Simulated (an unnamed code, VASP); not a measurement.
# Cross-check of MoSe2 between VASP and the unnamed code, part 2 of 3

Aim: how closely do two programs agree when they are given the same cell, functional and k mesh? The cell is taken from a series of runs on this material, whose earlier steps may have relaxed, scaled, displaced or heated it; both programs get it as it stands.

VASP 6.6.1 and the unnamed code.

So far: The starting structure; the unnamed code: zone-centre phonons, LDA.

## Step 3: VASP: zone-centre phonons, LDA

Level of this step: LDA, no spin polarisation; plane waves and PAW (Se, Mo_sv) (VASP).

The same cell, functional (in two slightly different forms) and mesh now go to VASP, with its own data sets.

Lines of VASP's logs that name or quote its potential files are left out.

INCAR reads:

```
SYSTEM = MoSe2
PREC = Accurate
ENCUT = 500
EDIFF = 1E-08
NELM = 120
ISMEAR = 0
SIGMA = 0.01
LREAL = .FALSE.
ALGO = Normal
GGA = CA
NBANDS = 32
LASPH = .TRUE.
LORBIT = 11
LWAVE = .FALSE.
LCHARG = .FALSE.
ISIF = 2
IBRION = 8
LEPSILON = .TRUE.
GGA_COMPAT = .FALSE.
EFERMI = MIDGAP
KPAR = 2
```

POSCAR reads:

```
MoSe2
1.0
    3.2382814412      0.0000000000      0.0000000000
   -1.6191407206      2.8044339927      0.0000000000
    0.0000000000      0.0000000000     12.5636281264
Se Mo
4 2
Direct
    0.3333333333      0.6666666667      0.6179726530
    0.6666666667      0.3333333333      0.1179726530
    0.3333333333      0.6666666667      0.8820273470
    0.6666666667      0.3333333333      0.3820273470
    0.3333333333      0.6666666667      0.2500000000
    0.6666666667      0.3333333333      0.7500000000
```

KPOINTS reads:

```
Automatic mesh
0
Gamma
12 12 3
0 0 0
```

The projector-augmented-wave data sets are Se and Mo_sv (LDA family, release 64).

Started as:

```sh
$ mpirun -np 2 vasp_std
```

The log of the run:

```text
[banner, memory and clock lines left out]
running    2 mpi-ranks, on    1 nodes
 distrk:  each k-point on    1 cores,    2 groups
 distr:  one band on    1 cores,    1 groups

 POSCAR found type information on POSCAR SeMo
 POSCAR found :  2 types and       6 ions
 LDA part: xc-table for (Slater(with rela. corr.)+CA(PZ))
 , standard interpolation
 POSCAR, INCAR and KPOINTS ok, starting setup
 FFT: planning ... GRIDC
 FFT: planning ... GRID_SOFT
 FFT: planning ... GRID
 WAVECAR not read
 entering main loop
       N       E                     dE             d eps       ncg     rms          rms(c)
DAV:   1     0.459188363022E+03    0.45919E+03   -0.28269E+04  2728   0.148E+03
DAV:   2    -0.196644710487E+02   -0.47885E+03   -0.46611E+03  2896   0.393E+02
DAV:   3    -0.467628697727E+02   -0.27098E+02   -0.26733E+02  3152   0.795E+01
DAV:   4    -0.472344132759E+02   -0.47154E+00   -0.47045E+00  2840   0.104E+01
DAV:   5    -0.472420463593E+02   -0.76331E-02   -0.76296E-02  3040   0.123E+00    0.279E+01
DAV:   6    -0.459047684148E+02    0.13373E+01   -0.12109E+01  2784   0.203E+01    0.755E+00
DAV:   7    -0.455960701409E+02    0.30870E+00   -0.74185E+00  2688   0.140E+01    0.729E+00
DAV:   8    -0.452619833191E+02    0.33409E+00   -0.12420E+00  2912   0.636E+00    0.174E+00
DAV:   9    -0.452640279502E+02   -0.20446E-02   -0.10617E-01  3104   0.156E+00    0.848E-01
DAV:  10    -0.452593859379E+02    0.46420E-02   -0.23146E-02  3024   0.953E-01    0.963E-02
DAV:  11    -0.452594563410E+02   -0.70403E-04   -0.89137E-04  3000   0.161E-01    0.404E-02
DAV:  12    -0.452594471713E+02    0.91698E-05   -0.54082E-05  2936   0.395E-02    0.237E-02
DAV:  13    -0.452594456297E+02    0.15415E-05   -0.35695E-05  3168   0.323E-02    0.140E-02
DAV:  14    -0.452594450418E+02    0.58793E-06   -0.44749E-06  2992   0.130E-02    0.122E-03
DAV:  15    -0.452594450818E+02   -0.40065E-07   -0.21151E-07  2880   0.192E-03    0.173E-03
DAV:  16    -0.452594450626E+02    0.19199E-07   -0.10379E-07  3112   0.188E-03    0.211E-04
DAV:  17    -0.452594450631E+02   -0.47476E-09   -0.30361E-09  1848   0.353E-04
   1 F= -.45259445E+02 E0= -.45259445E+02  d E =0.000000E+00
 Linear response reoptimize wavefunctions to high precision
DAV:   1    -0.452594450632E+02   -0.44565E-10   -0.25032E-10  1776   0.830E-05
 Linear response G [H, r] |phi>, progress :
  Direction:   1
       N       E                     dE             d eps       ncg     rms
RMM:   1    -0.283834509299E+03   -0.28383E+03   -0.19555E+02  4309   0.293E+02
RMM:   2    -0.258679971821E+03    0.25155E+02   -0.13105E+02  3761   0.491E+01
RMM:   3    -0.260269883194E+03   -0.15899E+01   -0.11643E+01  4442   0.120E+01
RMM:   4    -0.260430633432E+03   -0.16075E+00   -0.12793E+00  4680   0.298E+00
RMM:   5    -0.260440538195E+03   -0.99048E-02   -0.99847E-02  4822   0.917E-01
RMM:   6    -0.260442202354E+03   -0.16642E-02   -0.12208E-02  4957   0.310E-01
RMM:   7    -0.260442307853E+03   -0.10550E-03    0.13056E-02  5050   0.648E-02
RMM:   8    -0.260442373615E+03   -0.65762E-04    0.27439E-03  4977   0.215E-02
RMM:   9    -0.260442380003E+03   -0.63879E-05   -0.42164E-04  5046   0.942E-03
RMM:  10    -0.260442376147E+03    0.38559E-05   -0.35995E-04  4809   0.517E-03
RMM:  11    -0.260442377647E+03   -0.15000E-05   -0.28551E-04  4756   0.369E-03
RMM:  12    -0.260442377125E+03    0.52156E-06   -0.83759E-05  4529   0.312E-03
RMM:  13    -0.260442376639E+03    0.48644E-06    0.16849E-05  4309   0.289E-03
RMM:  14    -0.260442376667E+03   -0.28686E-07    0.15361E-05  3952   0.282E-03
RMM:  15    -0.260442376587E+03    0.80099E-07   -0.17248E-05  3818   0.277E-03
RMM:  16    -0.260442376561E+03    0.26531E-07   -0.72123E-06  3740   0.276E-03
 Linear response G [H, r] |phi>, progress :
  Direction:   2
       N       E                     dE             d eps       ncg     rms
RMM:   1    -0.290886330400E+03   -0.29089E+03   -0.32272E+02  4376   0.294E+02
RMM:   2    -0.272625203343E+03    0.18261E+02   -0.13338E+02  3877   0.487E+01
RMM:   3    -0.274505545972E+03   -0.18803E+01   -0.10851E+01  4423   0.120E+01
RMM:   4    -0.274772138309E+03   -0.26659E+00   -0.11448E+00  4750   0.297E+00
RMM:   5    -0.274785184389E+03   -0.13046E-01   -0.98774E-02  4848   0.906E-01
RMM:   6    -0.274786321422E+03   -0.11370E-02   -0.91949E-03  4991   0.308E-01
RMM:   7    -0.274786537520E+03   -0.21610E-03   -0.77162E-03  5019   0.639E-02
RMM:   8    -0.274786752977E+03   -0.21546E-03   -0.47148E-04  5048   0.207E-02
RMM:   9    -0.274786703050E+03    0.49927E-04    0.14063E-04  5033   0.875E-03
RMM:  10    -0.274786688721E+03    0.14329E-04   -0.22454E-04  4799   0.449E-03
RMM:  11    -0.274786691658E+03   -0.29372E-05   -0.18906E-04  4743   0.306E-03
RMM:  12    -0.274786696585E+03   -0.49265E-05   -0.13323E-04  4494   0.253E-03
RMM:  13    -0.274786693313E+03    0.32720E-05   -0.11359E-04  4215   0.232E-03
RMM:  14    -0.274786694090E+03   -0.77748E-06   -0.76602E-05  3825   0.225E-03
[...]
RMM:  11    -0.281366450976E+01   -0.33373E-04    0.12538E-04  4263   0.275E-03    0.402E-04
RMM:  12    -0.281367004822E+01   -0.55385E-05    0.79041E-05  4466   0.917E-04    0.153E-04
RMM:  13    -0.281367318213E+01   -0.31339E-05    0.79527E-05  4215   0.398E-04    0.566E-05
RMM:  14    -0.281367766379E+01   -0.44817E-05    0.22247E-05  3653   0.284E-04    0.302E-05
[...]
RMM:   4    -0.122912715601E+00   -0.49139E-04   -0.38787E-04  5032   0.704E-02    0.381E-02
RMM:   5    -0.122904914866E+00    0.78007E-05   -0.98322E-05  4826   0.472E-02    0.118E-02
RMM:   6    -0.122905588649E+00   -0.67378E-06   -0.18105E-05  5550   0.127E-02    0.554E-03
RMM:   7    -0.122903735887E+00    0.18528E-05   -0.89641E-06  5375   0.642E-03    0.226E-03
RMM:   8    -0.122904499156E+00   -0.76327E-06   -0.36800E-06  5273   0.295E-03    0.832E-04
RMM:   9    -0.122905030080E+00   -0.53092E-06   -0.39699E-07  5817   0.105E-03    0.370E-04
RMM:  10    -0.122905227891E+00   -0.19781E-06   -0.21620E-07  5511   0.442E-04    0.156E-04
RMM:  11    -0.122905517467E+00   -0.28958E-06   -0.20106E-07  5496   0.229E-04    0.374E-05
RMM:  12    -0.122905518430E+00   -0.96216E-09   -0.23254E-07  5887   0.954E-05    0.180E-05
RMM:  13    -0.122905508848E+00    0.95816E-08   -0.28273E-07  6357   0.518E-05    0.519E-06
RMM:  14    -0.122905507209E+00    0.16384E-08   -0.24112E-07  6074   0.373E-05    0.309E-06
RMM:  15    -0.122905506596E+00    0.61323E-09   -0.25041E-07  5687   0.341E-05    0.627E-07
RMM:  16    -0.122905507337E+00   -0.74096E-09   -0.22508E-07  4988   0.326E-05    0.257E-07
RMM:  17    -0.122905508574E+00   -0.12372E-08   -0.28057E-07  3749   0.322E-05    0.158E-07
RMM:  18    -0.122905508011E+00    0.56360E-09   -0.25797E-07  3628   0.322E-05    0.813E-08
 first order change of Fermi-energy   0.59689E+00
 force on displaced ion       1 direction 3 :   0.000   0.000 -16.161
 Born effective charge ion    1 direction 3 :   0.000  -0.000   0.638
 Linear response progress:
  Degree of freedom:   3/  4
       N       E                     dE             d eps       ncg     rms          rms(c)
RMM:   1    -0.851676798073E+00   -0.85168E+00    0.47211E-02 10319   0.221E+01
RMM:   2    -0.672892472163E+00    0.17878E+00   -0.29072E-01 13255   0.318E+00    0.158E-01
RMM:   3    -0.678351121346E+00   -0.54586E-02   -0.23316E-02 17588   0.760E-01    0.858E-02
RMM:   4    -0.677680400623E+00    0.67072E-03   -0.88823E-04 20443   0.143E-01    0.405E-02
RMM:   5    -0.677471903178E+00    0.20850E-03   -0.12795E-04 20176   0.400E-02    0.563E-03
RMM:   6    -0.677526797960E+00   -0.54895E-04   -0.83035E-05 19712   0.149E-02    0.153E-03
RMM:   7    -0.677555094199E+00   -0.28296E-04   -0.57773E-05 20032   0.681E-03    0.744E-04
RMM:   8    -0.677564428902E+00   -0.93347E-05   -0.35125E-05 20561   0.321E-03    0.449E-04
RMM:   9    -0.677569441599E+00   -0.50127E-05   -0.23370E-05 19599   0.177E-03    0.808E-05
RMM:  10    -0.677569516387E+00   -0.74788E-07   -0.15200E-05 22210   0.960E-04    0.643E-05
RMM:  11    -0.677569981178E+00   -0.46479E-06   -0.11173E-05 21338   0.564E-04    0.502E-05
RMM:  12    -0.677571265950E+00   -0.12848E-05   -0.76599E-06 18822   0.434E-04    0.184E-05
RMM:  13    -0.677570894948E+00    0.37100E-06   -0.47576E-06 19406   0.242E-04    0.784E-06
RMM:  14    -0.677570792106E+00    0.10284E-06   -0.30088E-06 22151   0.161E-04    0.932E-06
RMM:  15    -0.677570907931E+00   -0.11582E-06   -0.23707E-06 20024   0.126E-04    0.501E-06
RMM:  16    -0.677570955911E+00   -0.47981E-07   -0.15221E-06 20861   0.101E-04    0.124E-06
RMM:  17    -0.677570967048E+00   -0.11137E-07   -0.10966E-06 22134   0.822E-05    0.700E-07
RMM:  18    -0.677570946423E+00    0.20625E-07   -0.72589E-07 21246   0.714E-05    0.510E-07
RMM:  19    -0.677570935619E+00    0.10804E-07   -0.56700E-07 14902   0.655E-05    0.104E-06
RMM:  20    -0.677570910435E+00    0.25185E-07   -0.41761E-07 17006   0.629E-05    0.205E-06
RMM:  21    -0.677570906078E+00    0.43568E-08   -0.35889E-07 13307   0.602E-05    0.233E-06
RMM:  22    -0.677570894556E+00    0.11521E-07   -0.24513E-07 13556   0.590E-05    0.260E-06
RMM:  23    -0.677570903101E+00   -0.85449E-08   -0.22299E-07 13476   0.582E-05    0.241E-06
 first order change of Fermi-energy  -0.99676E-04
 force on displaced ion       5 direction 1 : -18.735  -0.000  -0.000
 Born effective charge ion    5 direction 1 :  -1.899   0.000   0.000
 Linear response progress:
  Degree of freedom:   4/  4
       N       E                     dE             d eps       ncg     rms          rms(c)
RMM:   1    -0.102129999902E+01   -0.10213E+01    0.43800E-01  3594   0.224E+01
RMM:   2    -0.841605200347E+00    0.17969E+00   -0.30839E-01  4550   0.296E+00    0.159E-01
RMM:   3    -0.846871078762E+00   -0.52659E-02   -0.23752E-02  5543   0.706E-01    0.824E-02
RMM:   4    -0.846147762031E+00    0.72332E-03   -0.71461E-04  6106   0.135E-01    0.398E-02
RMM:   5    -0.845911505968E+00    0.23626E-03   -0.13376E-04  6569   0.371E-02    0.194E-02
RMM:   6    -0.845840620238E+00    0.70886E-04   -0.25540E-05  6478   0.138E-02    0.260E-03
RMM:   7    -0.845861481977E+00   -0.20862E-04   -0.74084E-06  6447   0.494E-03    0.136E-03
RMM:   8    -0.845875622667E+00   -0.14141E-04   -0.15415E-05  6406   0.271E-03    0.509E-04
RMM:   9    -0.845872382383E+00    0.32403E-05   -0.15704E-05  6206   0.113E-03    0.206E-04
RMM:  10    -0.845871943660E+00    0.43872E-06   -0.73630E-06  6737   0.555E-04    0.943E-05
RMM:  11    -0.845872057801E+00   -0.11414E-06   -0.35250E-06  6870   0.317E-04    0.702E-05
RMM:  12    -0.845872498147E+00   -0.44035E-06   -0.33632E-06  6705   0.243E-04    0.299E-05
RMM:  13    -0.845872559112E+00   -0.60965E-07   -0.19083E-06  7218   0.166E-04    0.957E-06
RMM:  14    -0.845872581290E+00   -0.22178E-07   -0.14789E-06  7469   0.131E-04    0.426E-06
[...]
RMM:  20    -0.845872641344E+00   -0.43443E-08   -0.73465E-07  5697   0.917E-05    0.210E-07
RMM:  21    -0.845872640038E+00    0.13057E-08   -0.71996E-07  4726   0.909E-05    0.243E-07
RMM:  22    -0.845872640252E+00   -0.21442E-09   -0.69570E-07  4575   0.905E-05    0.253E-07
RMM:  23    -0.845872641966E+00   -0.17133E-08   -0.68795E-07  4809   0.904E-05    0.155E-07
RMM:  24    -0.845872641741E+00    0.22474E-09   -0.69003E-07  4496   0.902E-05    0.177E-07
RMM:  25    -0.845872641587E+00    0.15379E-09   -0.67047E-07  4449   0.902E-05    0.230E-07
RMM:  26    -0.845872642147E+00   -0.55946E-09   -0.68833E-07  4419   0.901E-05    0.190E-07
RMM:  27    -0.845872642226E+00   -0.79124E-10   -0.67669E-07  4413   0.901E-05    0.202E-07
 first order change of Fermi-energy  -0.11721E-04
 force on displaced ion       5 direction 3 :  -0.000   0.000 -28.279
 Born effective charge ion    5 direction 3 :   0.000   0.000  -1.276
 Born effective charges drift removed
 Linear response finished
```

[end of part 2 of 3]

[Lines on the potential files, build, host, timing and source positions are cut from VASP's logs without a mark.]

[Logs are printed without paths, hosts, clocks, repeated set-up lines and the standing remarks that a program may print on its own settings, such as how far it seeks lower states.]

[Hosts, paths, dates, database ids (printed as entryN), source tags and the programs' standing remarks are cut or masked in the printed files.]

[VASP runs that did not converge can be left out without a line of their own.]
